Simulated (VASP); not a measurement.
# ZrCo3B2 (P6/mmm) in VASP: notebook

ZrCo3B2 is run at these levels: r2SCAN; tasks: single point.

Everything below comes from runs of VASP 6.6.1. Logs are shortened: lines on timing, memory, paths and dates and some standing lists are left out, and cuts for length are marked.

**1. The cell of the first run**

The structure is hexagonal, space group P6/mmm (No. 191). The conventional cell has a = 4.863 Å, b = 4.863 Å, c = 3.043 Å, α = 90.00°, β = 90.00°, γ = 120.00°. Zr (site symmetry 6/mmm) has 6 B at 2.81 Å and 12 Co at 2.87 Å and 2 Zr at 3.04 Å within 3.7 Å. Co (site symmetry mmm) has 4 B at 2.07 Å and 4 Co at 2.43 Å within 2.7 Å. Within 2.9 Å of B (site symmetry -6m2) lie 6 Co at 2.07 Å and 3 B at 2.81 Å and 3 Zr at 2.81 Å.

**2. Single point, r2SCAN, collinear spin, ferromagnetic start**

Input file POSCAR:

```
ZrCo3B2
1.0
    4.8630000000      0.0000000000      0.0000000000
   -2.4315000000      4.2114815386      0.0000000000
    0.0000000000      0.0000000000      3.0430000000
Zr Co B
1 3 2
Direct
    0.0000000000      0.0000000000      0.0000000000
    0.0000000000      0.5000000000      0.5000000000
    0.5000000000      0.5000000000      0.5000000000
    0.5000000000      0.0000000000      0.5000000000
    0.6666666667      0.3333333333      0.0000000000
    0.3333333333      0.6666666667      0.0000000000
```

Input file INCAR.step1:

```
  ALGO = Normal
  EDIFF = 1E-4
  ENCUT = 520
  GGA = PE
  ISMEAR = 1
  ISPIN = 2
  LASPH = T
  LCHARG = F
  LMAXMIX = 4
  LREAL = F
  LWAVE = T
  MAGMOM = 0 2 2 2 0 0
  NBANDS = 36
  NELM = 150
  PREC = Accurate
  SIGMA = 0.1
```

Input file INCAR.step2:

```
  ALGO = Normal
  EDIFF = 1E-6
  ENCUT = 520
  ISIF = 2
  ISMEAR = 1
  ISPIN = 2
  ISTART = 1
  LASPH = T
  LCHARG = T
  LELF = T
  LMAXMIX = 4
  LMIXTAU = T
  LORBIT = 11
  LREAL = F
  LVHAR = T
  LWAVE = F
  MAGMOM = 0 2 2 2 0 0
  METAGGA = R2SCAN
  NBANDS = 36
  NELM = 150
  PREC = Accurate
  SIGMA = 0.1
```

Input file KPOINTS:

```
k-points
0
Gamma
  5 5 6
```

Potentials or basis: VASP PAW PBE potentials, release 64 (Zr_sv, Co, B).

Command:

```sh
> cat potpaw_PBE.64/Zr_sv/POTCAR potpaw_PBE.64/Co/POTCAR potpaw_PBE.64/B/POTCAR > POTCAR
> cp INCAR.step1 INCAR
> mpirun -np 1 vasp_std > vasp.out
> cp INCAR.step2 INCAR
> mpirun -np 1 vasp_std > vasp.out
```

OUTCAR:

```text
EDIFF = 1E-6
   ENCUT = 520
   ISIF = 2
   ISMEAR = 1
   ISPIN = 2
   ISTART = 1
   LASPH = T
   LORBIT = 11
   LREAL = F
   METAGGA = R2SCAN
   NELM = 150
   PREC = Accurate

 ion  position               nearest neighbor table
   1  0.000  0.000  0.000-   5 2.81   6 2.81   6 2.81   5 2.81   5 2.81   6 2.81   2 2.87   3 2.87
                             2 2.87   2 2.87   2 2.87   3 2.87   3 2.87   3 2.87   4 2.87   4 2.87
   2  0.000  0.500  0.500-   5 2.07   6 2.07   5 2.07   6 2.07   4 2.43   4 2.43   3 2.43   3 2.43
                             1 2.87   1 2.87   1 2.87   1 2.87
   3  0.500  0.500  0.500-   5 2.07   6 2.07   5 2.07   6 2.07   4 2.43   4 2.43   2 2.43   2 2.43
                             1 2.87   1 2.87   1 2.87   1 2.87
   4  0.500  0.000  0.500-   5 2.07   6 2.07   5 2.07   6 2.07   2 2.43   3 2.43   3 2.43   2 2.43
                             1 2.87   1 2.87   1 2.87   1 2.87
   5  0.667  0.333  0.000-   4 2.07   4 2.07   2 2.07   2 2.07   3 2.07   3 2.07   1 2.81   1 2.81
                             1 2.81
   6  0.333  0.667  0.000-   4 2.07   4 2.07   2 2.07   2 2.07   3 2.07   3 2.07   1 2.81   1 2.81
                             1 2.81

  LATTYP: Found a hexagonal cell.
 ALAT       =     4.8630000000
 C/A-ratio  =     0.6257454246

  Lattice vectors:

 A1 = (   4.8630000000,   0.0000000000,   0.0000000000)
 A2 = (  -2.4315000000,   4.2114815386,   0.0000000000)
 A3 = (   0.0000000000,   0.0000000000,   3.0430000000)

Analysis of symmetry for initial positions (statically):
=====================================================================
 Subroutine PRICEL returns:
 Original cell was already a primitive cell.

 Routine SETGRP: Setting up the symmetry group for a
 hexagonal supercell.

 Subroutine GETGRP returns: Found 24 space group operations
 (whereof 24 operations were pure point group operations)
 out of a pool of 24 trial point group operations.

The static configuration has the point symmetry D_6h.

Analysis of symmetry for dynamics (positions and initial velocities):
=====================================================================
 Subroutine PRICEL returns:
 Original cell was already a primitive cell.

 Routine SETGRP: Setting up the symmetry group for a
 hexagonal supercell.

 Subroutine GETGRP returns: Found 24 space group operations
 (whereof 24 operations were pure point group operations)
 out of a pool of 24 trial point group operations.

The dynamic configuration has the point symmetry D_6h.

Analysis of structural, dynamic, and magnetic symmetry:
=====================================================================
 Subroutine PRICEL returns:
 Original cell was already a primitive cell.

 Routine SETGRP: Setting up the symmetry group for a
 hexagonal supercell.

 Subroutine GETGRP returns: Found 24 space group operations
 (whereof 24 operations were pure point group operations)
 out of a pool of 24 trial point group operations.

The overall configuration has the point symmetry D_6h.

 Subroutine INISYM returns: Found 24 space group operations
 (whereof 24 operations are pure point group operations),
 and found     1 'primitive' translations

----------------------------------------------------------------------------------------

                                     Primitive cell

  volume of cell :      62.3220

  direct lattice vectors                    reciprocal lattice vectors
     4.863000000  0.000000000  0.000000000     0.205634382  0.118723066  0.000000000
    -2.431500000  4.211481539  0.000000000     0.000000000  0.237446132  0.000000000
     0.000000000  0.000000000  3.043000000     0.000000000  0.000000000  0.328623069

  length of vectors
     4.863000000  4.863000000  3.043000000     0.237446132  0.237446132  0.328623069

  position of ions in fractional coordinates (direct lattice)
     0.000000000  0.000000000  0.000000000
     0.000000000  0.500000000  0.500000000
     0.500000000  0.500000000  0.500000000
     0.500000000  0.000000000  0.500000000
     0.666666667  0.333333333  0.000000000
     0.333333333  0.666666667  0.000000000

  ion indices of the primitive-cell ions
   primitive index   ion index
                 1           1
                 2           2
                 3           3
                 4           4
                 5           5
                 6           6

----------------------------------------------------------------------------------------

 KPOINTS: k-points

Automatic generation of k-mesh.
 Grid dimensions read from file:
 generate k-points for:    5    5    6

 Generating k-lattice:

  Cartesian coordinates                     Fractional coordinates (reciprocal lattice)
     0.041126876  0.023744613  0.000000000     0.200000000 -0.000000000  0.000000000
     0.000000000  0.047489226  0.000000000     0.000000000  0.200000000  0.000000000
     0.000000000  0.000000000  0.054770512     0.000000000  0.000000000  0.166666667

  Length of vectors
     0.047489226  0.047489226  0.054770512

  Shift w.r.t. Gamma in fractional coordinates (k-lattice)
     0.000000000  0.000000000  0.000000000

 Subroutine IBZKPT returns following result:
 ===========================================

 Found     20 irreducible k-points:

 Following reciprocal coordinates:
            Coordinates               Weight
  0.000000  0.000000  0.000000      1.000000
  0.200000 -0.000000  0.000000      6.000000
  0.400000 -0.000000  0.000000      6.000000
  0.200000  0.200000  0.000000      6.000000
  0.400000  0.200000  0.000000      6.000000
  0.000000  0.000000  0.166667      2.000000
[... 12 lines left out ...]
  0.200000  0.200000  0.500000      6.000000
  0.400000  0.200000  0.500000      6.000000
   k-points           NKPTS =     20   k-points in BZ     NKDIM =     20   number of bands    NBANDS=     36
   number of dos      NEDOS =    301   number of ions     NIONS =      6
   total plane-waves  NPLWV =  31104
   dimension x,y,z NGX =    36 NGY =   36 NGZ =   24
   dimension x,y,z NGXF=    72 NGYF=   72 NGZF=   48
   ions per type =               1   3   2
   NGX,Y,Z   is equivalent  to a cutoff of  12.31, 12.31, 13.11 a.u.
   NGXF,Y,Z  is equivalent  to a cutoff of  24.61, 24.61, 26.22 a.u.
 SYSTEM =  unknown system
   PREC   = accura    normal or accurate (medium, high low for compatibility)
   ISTART =      1    job   : 0-new  1-cont  2-samecut
   ICHARG =      0    charge: 1-file 2-atom 10-const
   ISPIN  =      2    spin polarized calculation?
   LNONCOLLINEAR =      F non collinear calculations
   LSORBIT =      F    spin-orbit coupling
   LASPH  =      T    aspherical Exc in radial PAW
   ENCUT  =  520.0 eV  38.22 Ry    6.18 a.u.   9.04  9.04  5.66*2*pi/ulx,y,z
   NELM   =    150;   NELMIN=  2; NELMDL=  0     # of ELM steps
   EDIFF  = 0.1E-05   stopping-criterion for ELM
   LREAL  =      F    real-space projection
   EDIFFG = 0.1E-04   stopping-criterion for IOM
   NSW    =      0    number of steps for IOM
   IBRION =     -1    ionic relax: 0-MD 1-quasi-New 2-CG
   NFREE  =      0    steps in history (QN), initial steepest desc. (CG)
   ISIF   =      2    stress and relaxation
   ISYM   =      2    0-nonsym 1-usesym 2-fastsym
   POTIM  = 0.5000    time-step for ionic-motion
   TEBEG  =    0.0;   TEEND  =   0.0 temperature during run
   PSTRESS=    0.0 pullay stress
   NELECT =      45.0000    total number of electrons
   NUPDOWN=      -1.0000    fix difference up-down
   EMIN   =  10.00;   EMAX   =-10.00  energy-range for DOS
   EFERMI =   0.00;   METHOD = LEGACY
   ISMEAR =     1;   SIGMA  =   0.10  broadening in eV -4-tet -1-fermi 0-gaus
   EFERMI_NEDOS =   21; number of points for ismear=-14 and -15
   IALGO  =     38    algorithm
   IMIX   =      4    mixing-type and parameters
     AMIX     =   0.40;   BMIX     =  1.00
     AMIX_MAG =   1.60;   BMIX_MAG =  1.00
  volume/ion in A,a.u.               =      10.39        70.09
  Fermi-wavevector in a.u.,A,eV,Ry     =   1.468696  2.775433 29.348698  2.157068
  Thomas-Fermi vector in A             =   2.584163
   LORBIT       =     11    0 simple, 1 ext, 2 COOP (PROOUT), +10 PAW based schemes
   METAGGA = R2SCAN    functional components
   LHFCALC =     F    Hartree Fock is set to
   AEXX    =    0.0000 exact exchange contribution
   IVDW    =     0    specifies the selected vdW correction
   LEPSILON=     F    determine dielectric tensor
   LRPA    =     F    only Hartree local field effects (RPA)
 spin polarized calculation
 Methfessel and Paxton  Order N= 1 SIGMA  =   0.10
  energy-cutoff  :      520.00
  volume of cell :       62.32
 maximum number of plane-waves:      1697
   NGX = 19   NGY = 19   NGZ = 11

 number of electron      44.9999996 magnetization      -0.0000653

 number of electron      44.9999996 magnetization       0.0001286

 Free energy of the ion-electron system (eV)
  ---------------------------------------------------
  ext. energy  EPLUGINS =         0.00000000
  ---------------------------------------------------
  free energy    TOTEN  =       -80.02648421 eV

  energy without entropy =      -80.02692006  energy(sigma->0) =      -80.02662950

 E-fermi :  10.4272     XC(G=0): -14.1308

 val. band max:       10.3838370369   @ k =   0.0000   0.0000   0.1667
 cond. band min:      10.4410492434   @ k =   0.4000   0.2000   0.0000
 fundamental gap:      0.0572122064
 Fermi energy:        10.4271578676

 spin component 1

 k-point     1 :       0.0000    0.0000    0.0000
  band No.  band energies     occupation
      1     -40.3191      1.00000
      2     -17.6520      1.00000
      3     -17.6520      1.00000
      4     -17.2605      1.00000
      5      -1.4944      1.00000
      6       4.1115      1.00000
[... 26 lines left out ...]
     33      18.3351      0.00000
     34      18.3351      0.00000
[... 671 lines left out ...]
      3     -17.5595      1.00000
      4     -17.5566      1.00000
      5       2.3970      1.00000
      6       2.4680      1.00000
[... 26 lines left out ...]
     33      17.7036      0.00000
     34      20.3061      0.00000
 Fermi energy:        10.4271578676

 spin component 2

 k-point     1 :       0.0000    0.0000    0.0000
  band No.  band energies     occupation
      1     -40.3190      1.00000
      2     -17.6520      1.00000
      3     -17.6520      1.00000
      4     -17.2605      1.00000
      5      -1.4944      1.00000
      6       4.1116      1.00000
[... 26 lines left out ...]
     33      18.3351      0.00000
     34      18.3351      0.00000
[... 671 lines left out ...]
      3     -17.5595      1.00000
      4     -17.5566      1.00000
      5       2.3970      1.00000
      6       2.4680      1.00000
[... 26 lines left out ...]
     33      17.7036      0.00000
     34      20.3061      0.00000
 [bands above 34 left out]

------------------------ aborting loop because EDIFF is reached ----------------------------------------

  FORCE on cell =-STRESS in cart. coord.  units (eV):
  Direction    XX          YY          ZZ          XY          YZ          ZX
  --------------------------------------------------------------------------------------
  -------------------------------------------------------------------------------------
  Total       -2.2101007     -2.2101007     -2.5241648      0.0000000     -0.0000000      0.0000000
  in kB      -56.8174214    -56.8174214    -64.8914041      0.0000000     -0.0000000      0.0000000
  external PRESSURE =     -59.5087490 kB  Pullay stress =       0.0000000 kB

 VOLUME and BASIS-vectors are now :
 -----------------------------------------------------------------------------
  energy-cutoff  :      520.00
  volume of cell :       62.32
      direct lattice vectors                 reciprocal lattice vectors
     4.863000000  0.000000000  0.000000000     0.205634382  0.118723066  0.000000000
    -2.431500000  4.211481539  0.000000000     0.000000000  0.237446132  0.000000000
     0.000000000  0.000000000  3.043000000     0.000000000  0.000000000  0.328623069

 POSITION                                       TOTAL-FORCE (eV/Angst)
 -----------------------------------------------------------------------------------
      0.00000      0.00000      0.00000        -0.000000      0.000000      0.000000
     -1.21575      2.10574      1.52150        -0.000000      0.000000      0.000000
      1.21575      2.10574      1.52150        -0.000000      0.000000      0.000000
      2.43150      0.00000      1.52150         0.000000      0.000000      0.000000
      2.43150      1.40383      0.00000        -0.000000      0.000000      0.000000
     -0.00000      2.80765      0.00000         0.000000      0.000000     -0.000000
 -----------------------------------------------------------------------------------
    total drift:                                0.000000      0.000000      0.000000

  FREE ENERGIE OF THE ION-ELECTRON SYSTEM (eV)
  ---------------------------------------------------
  free  energy   TOTEN  =       -80.0264842116 eV

  energy  without entropy=      -80.0269200620  energy(sigma->0) =      -80.02662950

 total charge

# of ion       s       p       d       tot
------------------------------------------
    1        2.184   6.010   1.477   9.671
    2        0.532   0.722   7.441   8.695
    3        0.532   0.722   7.441   8.695
    4        0.532   0.722   7.441   8.695
    5        0.720   1.090   0.000   1.811
    6        0.720   1.090   0.000   1.811
--------------------------------------------------
tot          5.221  10.358  23.799  39.378

 magnetization (x)

# of ion       s       p       d       tot
------------------------------------------
    1        0.000   0.000   0.000   0.000
    2        0.000  -0.000   0.000   0.000
    3        0.000  -0.000   0.000   0.000
    4        0.000  -0.000   0.000   0.000
    5        0.000  -0.000   0.000  -0.000
    6        0.000  -0.000   0.000  -0.000
--------------------------------------------------
tot          0.000  -0.000   0.000   0.000
```

Wall time 13 min (1 thread of Intel Xeon 8259CL, shared host); peak memory 0.26 GiB.

What came out:

| Item | Value |
| --- | --- |
| Free energy | -80.0265 eV |
| Pressure | -6.0 GPa |
| Net moment | 0.00 μB per cell |
| Valence electrons inside the program's atomic spheres | Zr 9.67; Co 8.70; B 1.81 |

Caveat: the cell stands under tension; the moments typed at the start vanished in this run; the PAW data sets were made with another functional, which shifts forces and pressure a little.

**3. Single point, r2SCAN, collinear spin, ferromagnetic start**

POSCAR is that of step 2.

Input file INCAR.step1:

```
SYSTEM = ZrCo3B2
PREC = Accurate ; ENCUT = 520
ISMEAR = 1 ; SIGMA = 0.1
LREAL = .False. ; LASPH = .True.
NELM = 150 ; ISPIN = 2
MAGMOM = 0 2 2 2 0 0 ; LMAXMIX = 4
NBANDS = 36 ; GGA = PE
ALGO = Normal ; EDIFF = 1E-4
LWAVE = .True. ; LCHARG = .False.
```

Input file INCAR.step2:

```
SYSTEM = ZrCo3B2
PREC = Accurate ; ENCUT = 520
EDIFF = 1E-6 ; ISMEAR = 1
SIGMA = 0.1 ; LREAL = .False.
LASPH = .True. ; NELM = 150
ALGO = Normal ; ISIF = 2
LWAVE = .False. ; LCHARG = .False.
ISPIN = 2 ; MAGMOM = 0 2 2 2 0 0
LORBIT = 11 ; LMAXMIX = 4
METAGGA = R2SCAN ; LMIXTAU = .True.
NBANDS = 36 ; ISTART = 1
```

Input file KPOINTS:

```
regular mesh
0
Gamma
  6 6 8
  0 0 0
```

Potentials or basis: VASP PAW PBE potentials, release 64 (Zr_sv, Co, B).

Command:

```sh
> cat potpaw_PBE.64/Zr_sv/POTCAR potpaw_PBE.64/Co/POTCAR potpaw_PBE.64/B/POTCAR > POTCAR
> cp INCAR.step1 INCAR
> mpirun -np 1 vasp_std > vasp.out
> cp INCAR.step2 INCAR
> mpirun -np 1 vasp_std > vasp.out
```

It took 18 min on 1 thread of Intel Xeon 8259CL, shared host; peak memory 0.29 GiB.

It converged, with:

* Free energy: -80.0129 eV
* Pressure: -5.9 GPa
* Net moment: -0.01 μB per cell
* Valence electrons inside the program's atomic spheres: Zr 9.68; Co 8.69; B 1.81

Stress tensor (GPa, compression positive):
```
-5.10  0.00  0.00
 0.00 -5.10  0.00
 0.00  0.00 -7.56
```

Levels at points of the mesh, in eV from the Fermi level:
Spin up:
| k point | band 18 | band 19 | band 20 | band 21 | band 22 | band 23 | band 24 | band 25 | band 26 | band 27 |
| --- | --- | --- | --- | --- | --- | --- | --- | --- | --- | --- |
| (0.00, 0.00, 0.00) | -1.08 | -1.08 | -0.89 | -0.89 | -0.72 | 0.46 | 0.52 | 0.83 | 1.42 | 1.42 |
| (0.50, 0.00, 0.00) | -1.76 | -1.75 | -1.48 | -0.90 | -0.79 | -0.07 | 0.87 | 1.32 | 2.20 | 3.34 |
| (0.00, 0.00, 0.50) | -1.29 | -1.29 | -1.15 | -1.08 | -0.87 | -0.87 | -0.46 | -0.46 | 0.53 | 4.05 |
| (0.50, 0.00, 0.50) | -1.41 | -1.18 | -0.99 | -0.89 | -0.68 | -0.47 | -0.28 | 0.97 | 2.01 | 2.71 |
Spin down:
```csv
k point,band 20,band 21,band 22,band 23,band 24,band 25
"(0.00, 0.00, 0.00)",-0.89,-0.89,-0.73,0.46,0.52,0.83
"(0.50, 0.00, 0.00)",-1.48,-0.91,-0.79,-0.08,0.87,1.31
"(0.00, 0.00, 0.50)",-1.16,-1.08,-0.87,-0.87,-0.46,-0.46
"(0.50, 0.00, 0.50)",-1.00,-0.90,-0.69,-0.48,-0.28,0.97
```

Caveat: the cell stands under tension; the moments typed at the start vanished in this run; the PAW data sets were made with another functional, which shifts forces and pressure a little.
